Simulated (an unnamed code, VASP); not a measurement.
# BaTiO3: VASP beside the unnamed code, part 2 of 2

One calculation is typed for both programs; each brings its own data sets and cutoff. How far apart do they land?

VASP 6.6.1 and the unnamed code.

So far. Step 3 (unnamed code: single point, r2SCAN): The run ends at a pressure of 8.05 GPa, with forces up to 0.042 eV/Å. Step 6 (unnamed code: single point, r2SCAN with rVV10): The run ends at a pressure of 6.40 GPa, with forces up to 0.044 eV/Å.

## 7. VASP: single point, r2SCAN with rVV10

Level of this step: r2SCAN with rVV10, no spin polarisation; plane waves and PAW (Ba_sv_GW, Ti_sv, O) (VASP).

The same cell, functional, mesh and smearing now go to VASP, with its own data sets and cutoff.

The input, INCAR:

```
SYSTEM = BaTiO3
PREC = Accurate
ENCUT = 520
EDIFF = 1E-06
NELM = 100
ISMEAR = 0
SIGMA = 0.02
LREAL = .FALSE.
ALGO = Normal
METAGGA = R2SCAN
LUSE_VDW = .TRUE.
IVDW_NL = 2
BPARAM = 11.95
CPARAM = 0.0093
LASPH = .TRUE.
NBANDS = 26
LORBIT = 11
LWAVE = .FALSE.
LCHARG = .FALSE.
KPAR = 4
```

The input, POSCAR:

```
BaTiO3
1.0
    2.7900370934      1.6108286637      2.2803756553
   -2.7900370934      1.6108286637      2.2803756553
    0.0000000000     -3.2216573274      2.2803756553
Ba Ti O
1 1 3
Direct
    0.9997453057      0.9997453057      0.9997453057
    0.5070826507      0.5070826507      0.5070826507
    0.4917021198      0.4917021198      0.9884678039
    0.4917021198      0.9884678039      0.4917021198
    0.9884678039      0.4917021198      0.4917021198
```

The input, KPOINTS:

```
Automatic mesh
0
Gamma
6 6 6
0 0 0
```

The projector-augmented-wave data sets are Ba_sv_GW, Ti_sv and O (LDA family, release 64).

Run with:

```sh
mpirun -np 4 vasp_std
```

Numbers of over 12 decimals in the logs are rounded to 6 here.

Log:

```text
[banner, memory and clock lines left out]
running    4 mpi-ranks, on    1 nodes
[...]
|                                                                             |
|               ----> ADVICE to this user running VASP <----                  |
|                                                                             |
|     You have switched on vdW-DFT.                                           |
|     This routine was written and supplied by Jiri Klimes. We recommend      |
|     that you carefully read and cite the following publications:            |
|       J. Klimes, D.R. Bowler, A. Michelides                                 |
|          J. Phys.: Cond Matt. 22 022201 (2010)                              |
|       J. Klimes, D.R. Bowler, A. Michelides                                 |
|          Phys. Rev. B. 83, 195131 (2011)                                    |
|     and references therein.                                                 |
|                                                                             |

[...]
Total rVV10 correction in eV:      1.0282736    45.0240317
DAV:  21    -0.678953490844E+03   -0.27003E-05   -0.22798E-06  1702   0.150E-02    0.489E-02
Total rVV10 correction in eV:      1.0282906    45.0240317
Total rVV10 correction in eV:      1.0282906    45.0240317
Total rVV10 correction in eV:      1.0282906    45.0240317
Total rVV10 correction in eV:      1.0282906    45.0240317
DAV:  22    -0.678953488841E+03    0.20032E-05   -0.61164E-06  1762   0.235E-02    0.972E-03
Total rVV10 correction in eV:      1.0282873    45.0240317
Total rVV10 correction in eV:      1.0282873    45.0240317
Total rVV10 correction in eV:      1.0282873    45.0240317
Total rVV10 correction in eV:      1.0282873    45.0240317
DAV:  23    -0.678953489014E+03   -0.17260E-06   -0.57156E-07  1014   0.809E-03
Total rVV10 correction in eV:      1.0282847    45.0240317
Total rVV10 correction in eV:      1.0282847    45.0240317
Total rVV10 correction in eV:      1.0282847    45.0240317
Total rVV10 correction in eV:      1.0282847    45.0240317
Total rVV10 correction in eV:      1.0282840    45.0240317
Total rVV10 correction in eV:      1.0282840    45.0240317
Total rVV10 correction in eV:      1.0282840    45.0240317
Total rVV10 correction in eV:      1.0282840    45.0240317
   1 F= -.67895349E+03 E0= -.67895349E+03  d E =-.165488E-95
```

Parts of OUTCAR (step 7):

```text
  Total        2.6857007      2.6857007      2.7037259      0.0000000      0.0000000      0.0000000
  in kB       69.9763398     69.9763395     70.4459900      0.0000000      0.0000000      0.0000000
  external PRESSURE =      70.1328898 kB  Pullay stress =       0.0000000 kB

 POSITION                                       TOTAL-FORCE (eV/Angst)
 -----------------------------------------------------------------------------------
      0.00000      0.00000      6.83938         0.000000      0.000000     -0.042605
      0.00000      0.00000      3.46902         0.000000      0.000000     -0.124133
      0.00000     -1.60041      4.49661         0.000000     -0.044561      0.055579
     -1.38599      0.80020      4.49661        -0.038591      0.022281      0.055579
      1.38599      0.80020      4.49661         0.038591      0.022281      0.055579
 -----------------------------------------------------------------------------------
    total drift:                               -0.000000     -0.000003      0.005487

  FREE ENERGIE OF THE ION-ELECTRON SYSTEM (eV)
  ---------------------------------------------------
  free  energy   TOTEN  =      -678.9534890136 eV

  energy  without entropy=     -678.9534890136  energy(sigma->0) =     -678.95348901

[... 2 parts as in an earlier step ...]

[... 1 further part left out ...]
[key lines of the parts left out:]
E-fermi :   5.7937
```

The run ends at a pressure of 7.01 GPa, with forces up to 0.12 eV/Å.

## 8. Comparison

Both answers:

```
              quantity  unnamed  VASP  difference
gap on the k mesh (eV)   2.501  2.522      -0.021
```

Forces (eV/Å; atoms numbered as in POSCAR):

```
atom        unnamed x, y, z          VASP x, y, z
 Ba1   0.000, 0.000, -0.044  0.000, 0.000, -0.043
 Ti2   0.000, 0.000, -0.007  0.000, 0.000, -0.124
  O3    0.000, 0.013, 0.017  0.000, -0.045, 0.056
  O4   0.011, -0.007, 0.017  -0.039, 0.022, 0.056
  O5  -0.011, -0.007, 0.017   0.039, 0.022, 0.056
```

The forces differ by 43 meV/Å r.m.s., which is 93.1 % of the r.m.s. force of 0.05 eV/Å (both taken over all components).

## 9. What moves the difference

The difference is large enough to ask for its cause, so further runs change the set-up of one program at a time, as the table lists.

```
                                        run  r.m.s. force difference (meV/Å)
                                   as above                               43
         cores kept as stored, as VASP does                               44
   unnamed's larger PAW set (cutoff 910 eV)                               45
norm-conserving potentials (cutoff 1290 eV)                               42
```

Wall times of the further runs, in the table's order: the unnamed code 5.4 s, the unnamed code 23 s and the unnamed code 16 s, on 4 threads of Arm Neoverse V1, shared host.

## 10. Summary of results

```
r.m.s. force difference (single point, r2SCAN)            : 43 meV/Å
r.m.s. force difference (single point, r2SCAN with rVV10) : 43 meV/Å
```

What this shows: The r.m.s. force difference is 43 meV/Å (single point, r2SCAN with rVV10), beyond the 12 meV/Å picked in this series as the mark of a large difference. For single point, r2SCAN: no further run halves the r.m.s. force difference; only the unnamed code's side was varied, and the unnamed code's runs with other potentials lie closer to each other than to VASP, which for this quantity points to VASP's side; this was not tested here. For single point, r2SCAN with rVV10: no further run halves the r.m.s. force difference; only the unnamed code's side was varied, and the unnamed code's runs with other potentials lie closer to each other than to VASP, which for this quantity points to VASP's side; this was not tested here. 2 further runs on this material are not shown. How closely two codes agree says nothing of how well the functional describes the real material.

[Lines on the potential files, build, host, timing and source positions are cut from VASP's logs without a mark.]

[Logs are printed without paths, hosts, clocks, repeated set-up lines and the standing remarks that a program may print on its own settings, such as how far it seeks lower states.]

[Hosts, paths, dates, database ids (printed as entryN), source tags and the programs' standing remarks are cut or masked in the printed files.]
